Infrared ellipsometry at room temperature, on strontium titanate films 80–100 nm thick, puts the highest longitudinal optical (LO) phonon at about 790 cm⁻¹. A calculation with the PBE functional puts it at 733.8 cm⁻¹, the largest miss, counted in cm⁻¹, of the four comparisons made here. The measurements are from "The electronic properties of SrTiO3-δ with oxygen vacancies or substitutions" (2021, doi:10.1038/s41598-021-02751-9). LO phonons were read from peaks of the loss function, the transverse (TO) phonon from the imaginary part of the dielectric function.

| quantity, as the paper describes it | measured | unit | conditions | method | source |
| --- | --- | --- | --- | --- | --- |
| infrared mode: transverse optical phonon | ≈550 | cm⁻¹ | room temperature | infrared spectroscopic ellipsometry | this paper |
| infrared mode: longitudinal optical phonon, lower | ≈475 | cm⁻¹ | room temperature | infrared spectroscopic ellipsometry, loss function | this paper |
| infrared mode: longitudinal optical phonon, upper | ≈790 | cm⁻¹ | room temperature | infrared spectroscopic ellipsometry, loss function | this paper |

The calculations, made with VASP 6.6.1, treat the ideal cubic crystal with static nuclei and harmonic forces.

| quantity | level | computed | measured | computed − measured | CPU time in min (processor) |
| --- | --- | --- | --- | --- | --- |
| T1u TO phonon, highest (cm⁻¹) | PBE | 509.8 | ≈550 | −40.2 | 15 (Xeon 8375C) |
|  | r2SCAN | 540.2 |  | −9.8 | 28 (Xeon 8559C) |
| T1u LO phonon, middle (cm⁻¹) | PBE | 444.7 | ≈475 | −30.3 | 59 (Xeon 8375C) |
| T1u LO phonon, highest (cm⁻¹) | PBE | 733.8 | ≈790 | −56.2 | 59 (Xeon 8375C) |

PBE is low by 6 to 7 % in every row, which suggests a single cause. r2SCAN, available for the TO mode only, is low by about 2 %.

The two functionals were chosen for different tasks. PBE allows linear response, which the LO modes need, but is expected to make the cell too large and the bonds too soft. r2SCAN should improve both, but has no linear-response run and so gives no LO frequencies. LDA and PBEsol would have widened the test, but for both the phonon run and the dielectric run ended unconverged. The three runs used here took about an hour and a half of CPU time in all, relaxation excluded.

The numerical settings are the first suspect. In the PBE phonon run, the first step relaxes the cell and the second displaces the atoms (`IBRION = 6`, `POTIM = 0.015`).

The input:

```
=== INCAR.step1 ===
SYSTEM = SrTiO3
PREC = Accurate
ENCUT = 600
EDIFF = 1E-8
ISMEAR = 0
SIGMA = 0.03
LREAL = .FALSE.
LASPH = .TRUE.
NELM = 80
ALGO = Normal
ISIF = 3
LWAVE = .FALSE.
LCHARG = .FALSE.
GGA = PE
KPAR = 2
IBRION = 2
NSW = 40
EDIFFG = -0.002
=== INCAR.step2 ===
SYSTEM = SrTiO3
PREC = Accurate
ENCUT = 600
EDIFF = 1E-8
ISMEAR = 0
SIGMA = 0.03
LREAL = .FALSE.
LASPH = .TRUE.
NELM = 80
ALGO = Normal
ISIF = 2
LWAVE = .FALSE.
LCHARG = .FALSE.
GGA = PE
KPAR = 2
IBRION = 6
NFREE = 2
POTIM = 0.015
NSW = 1
=== KPOINTS ===
Automatic mesh
0
G
  8 8 8
  0 0 0
=== POSCAR at the start ===
SrTiO3
1.0
    3.9402048290      0.0000000000      0.0000000000
    0.0000000000      3.9402048290      0.0000000000
    0.0000000000      0.0000000000      3.9402048290
  Sr              Ti              O
     1     1     3
Direct
     0.5000000000000000    0.5000000000000000    0.5000000000000000
     0.0000000000000000    0.0000000000000000    0.0000000000000000
     0.5000000000000000    0.0000000000000000    0.0000000000000000
     0.0000000000000000    0.5000000000000000    0.0000000000000000
     0.0000000000000000    0.0000000000000000    0.5000000000000000
=== PAW datasets ===
Sr_sv Ti_sv O (PBE set)
[the cell comes from an earlier relaxation]
```

Launched with:

```
cp INCAR.step1 INCAR
mpirun -np 2 vasp_std > vasp.out
cp CONTCAR POSCAR
cp INCAR.step2 INCAR
mpirun -np 2 vasp_std > vasp.out
```

Output ([...] marks what is left out):

```
--- OSZICAR ---
[last line of the first step]
   3 F= -.40110354E+02 E0= -.40110354E+02  d E =-.380436E-05
--- OUTCAR ---
 Subroutine INISYM returns: Found 48 space group operations
 Found     35 irreducible k-points:
[...]
   1 f  =   15.284876 THz    96.037710 2PiTHz  509.848594 cm-1    63.213141 meV
   2 f  =   15.284876 THz    96.037710 2PiTHz  509.848594 cm-1    63.213141 meV
   3 f  =   15.284876 THz    96.037710 2PiTHz  509.848594 cm-1    63.213141 meV
   4 f  =    6.984877 THz    43.887274 2PiTHz  232.990402 cm-1    28.887115 meV
   5 f  =    6.984877 THz    43.887274 2PiTHz  232.990402 cm-1    28.887115 meV
   6 f  =    6.984877 THz    43.887274 2PiTHz  232.990402 cm-1    28.887115 meV
   7 f  =    4.383413 THz    27.541795 2PiTHz  146.214910 cm-1    18.128330 meV
   8 f  =    4.383413 THz    27.541795 2PiTHz  146.214910 cm-1    18.128330 meV
   9 f  =    4.383413 THz    27.541795 2PiTHz  146.214910 cm-1    18.128330 meV
  10 f  =    0.013207 THz     0.082985 2PiTHz    0.440551 cm-1     0.054621 meV
  11 f  =    0.013207 THz     0.082985 2PiTHz    0.440551 cm-1     0.054621 meV
  12 f  =    0.013207 THz     0.082985 2PiTHz    0.440551 cm-1     0.054621 meV
  13 f/i=    3.861028 THz    24.259555 2PiTHz  128.790034 cm-1    15.967922 meV
  14 f/i=    3.861028 THz    24.259555 2PiTHz  128.790034 cm-1    15.967922 meV
  15 f/i=    3.861028 THz    24.259555 2PiTHz  128.790034 cm-1    15.967922 meV
```

The run used 8.4 min of wall time (15 min of CPU time) on 2 MPI ranks of Intel Xeon Platinum 8375C at 2.90GHz (Ice Lake), shared host; peak memory 0.45 GiB.

The TO frequency is the threefold level at the top of the list, 509.85 cm⁻¹. The three acoustic modes, which should be exactly zero, come out at 0.44 cm⁻¹, so noise in the forces is no explanation for a miss of 40 cm⁻¹. The lines marked `f/i` are a real warning: PBE finds the lowest polar mode unstable, at 129 cm⁻¹ imaginary. In the real crystal this soft mode is stable at room temperature, near 90 cm⁻¹ as usually quoted from memory, and r2SCAN has it stable at 34.98 cm⁻¹. Part of the difference from experiment is missing temperature, since this mode hardens on warming.

The cell is the next suspect, and a strong one. Against a reference lattice constant of 3.905 Å (the median of three database entries, most without a stated temperature), PBE relaxes to 3.94 Å, a volume 2.7 % too large; r2SCAN is 0.6 % too large. If optical modes respond to volume as they usually do in ionic solids, the PBE cell costs the TO mode some 15 to 30 of the missing 40 cm⁻¹. The step from PBE to r2SCAN is steeper: the volume falls by about 2 % and the frequency rises by 30 cm⁻¹, or 6 %. Either this Ti–O stretching mode is unusually sensitive to volume, or r2SCAN also stiffens the bond at equal volume. A PBE phonon run with the lattice constant held at 3.905 Å would separate the two.

The LO modes need a further ingredient, the electric field that a longitudinal vibration sets up. It is built from the Born charges and the high-frequency dielectric constant $\varepsilon_\infty$, which come from a second PBE run, switched on by `LEPSILON = .TRUE.`.

Input file:

```
=== INCAR ===
SYSTEM = SrTiO3
PREC = Accurate
ENCUT = 600
EDIFF = 1E-8
ISMEAR = 0
SIGMA = 0.03
LREAL = .FALSE.
LASPH = .TRUE.
NELM = 80
ALGO = Normal
ISIF = 2
LWAVE = .FALSE.
LCHARG = .FALSE.
GGA = PE
LEPSILON = .TRUE.
KPAR = 2
=== KPOINTS ===
Automatic mesh
0
Monkhorst
  10 10 10
  0 0 0
=== POSCAR ===
SrTiO3
1.0
    3.9397529819      0.0000000000     -0.0000000000
   -0.0000000000      3.9397529819     -0.0000000000
    0.0000000000      0.0000000000      3.9397529819
  Sr              Ti              O
     1     1     3
Direct
     0.5000000000000000    0.5000000000000000    0.5000000000000000
     0.0000000000000000    0.0000000000000000    0.0000000000000000
     0.5000000000000000    0.0000000000000000    0.0000000000000000
     0.0000000000000000    0.5000000000000000    0.0000000000000000
     0.0000000000000000    0.0000000000000000    0.5000000000000000
=== PAW datasets ===
Sr_sv Ti_sv O (PBE set)
[the cell comes from an earlier relaxation]
```

Run as:

```
mpirun -np 2 vasp_std > vasp.out
```

Output ([...] marks what is left out):

```
--- OUTCAR ---
 Subroutine INISYM returns: Found 48 space group operations
 Found     35 irreducible k-points:
[...]
 MACROSCOPIC STATIC DIELECTRIC TENSOR (including local field effects in DFT)
           6.328606     0.000000     0.000000
          -0.000000     6.328606    -0.000000
           0.000000     0.000000     6.328606
[...]
 BORN EFFECTIVE CHARGES (including local field effects) (in |e|, cummulative output)
 ion    1
    1     2.54606    -0.00000    -0.00000
    2     0.00000     2.54606    -0.00000
    3    -0.00000    -0.00000     2.54606
 ion    2
    1     7.37135    -0.00000     0.00000
    2     0.00000     7.37135     0.00000
    3     0.00000    -0.00000     7.37135
 ion    3
    1    -5.87104    -0.00000    -0.00000
    2     0.00000    -2.02319     0.00000
    3     0.00000    -0.00000    -2.02319
 ion    4
    1    -2.02319     0.00000    -0.00000
    2    -0.00000    -5.87104    -0.00000
    3    -0.00000     0.00000    -2.02319
 ion    5
    1    -2.02319     0.00000     0.00000
    2     0.00000    -2.02319    -0.00000
    3     0.00000    -0.00000    -5.87104
[...]
```

The run used 24 min of wall time (45 min of CPU time) on 2 MPI ranks of Intel Xeon Platinum 8375C at 2.90GHz (Ice Lake), shared host; peak memory 0.5 GiB.

The dielectric tensor reads 6.329 on its diagonal, whereas the usual measured value, recalled, is about 5.2. Too large an $\varepsilon_\infty$ screens the field too well and lowers the LO modes, so the sign is right. The size can be estimated, because the computed TO and LO levels together fix how much polar strength each TO mode carries. Most of it belongs to the soft mode, so the highest LO phonon is not simply the highest TO phonon with a field added.

With 5.2 in place of 6.329 and all else unchanged, the highest LO mode would rise by roughly 65 cm⁻¹, the middle one by less than 10. Moving only the highest TO mode to its measured place does the reverse: the middle LO mode gains nearly 30 cm⁻¹, the highest about 10. On this estimate, the similar percentages hide different origins. The middle LO miss is mostly inherited from the TO miss, while the highest LO mode suffers chiefly from excessive screening. Replacing the unstable mode by the stable one at 90 cm⁻¹ would add about 10 cm⁻¹ to each. Together these changes overshoot both measured values, so some error must act the other way. Born charges that are too large could do so for the highest mode, but that is a guess.

On the experimental side, little can be found to carry a miss of this size. Some films are not pure SrTiO₃: up to about 0.3 oxygen atoms per formula unit are missing or replaced by nitrogen or hydrogen, and the epitaxial films may be strained by their substrate. Yet the loss functions of all the films overlap, and the paper finds the infrared response consistent with regular SrTiO₃. The usual bulk values, recalled as about 550, 480 and 790 cm⁻¹, agree with the film values. The paper also plots a reference crystal beside the films for the TO line, but gives no frequency for it. Free carriers could shift LO peaks, but the paper looked for their signature below 1 eV and found none. The assignment also fits the calculation, which has only one infrared-active TO level in this region, with an LO level on either side of it.

Precision matters only for r2SCAN. The paper gives the positions as approximate, and also in whole meV, where half a unit is 4 cm⁻¹. No error is stated. The r2SCAN difference of 9.8 cm⁻¹ is between two and three times this rounding, so its exact size should not be pressed. Vibrations at room temperature commonly lower optical modes by 1 to 3 %, partly through the expansion already contained in the reference cell. Any remaining lowering would put the proper static target above 550 cm⁻¹ and make both functionals miss by somewhat more than the table shows.

PBE places all three phonons 6 to 7 % too low, with its oversized cell a likely cause, of uncertain share, for the TO and middle LO modes, and its excessive screening the likely main cause for the highest LO mode. r2SCAN comes within about 2 % for the TO mode, and these runs leave open how much of that gain is owed to its better cell.
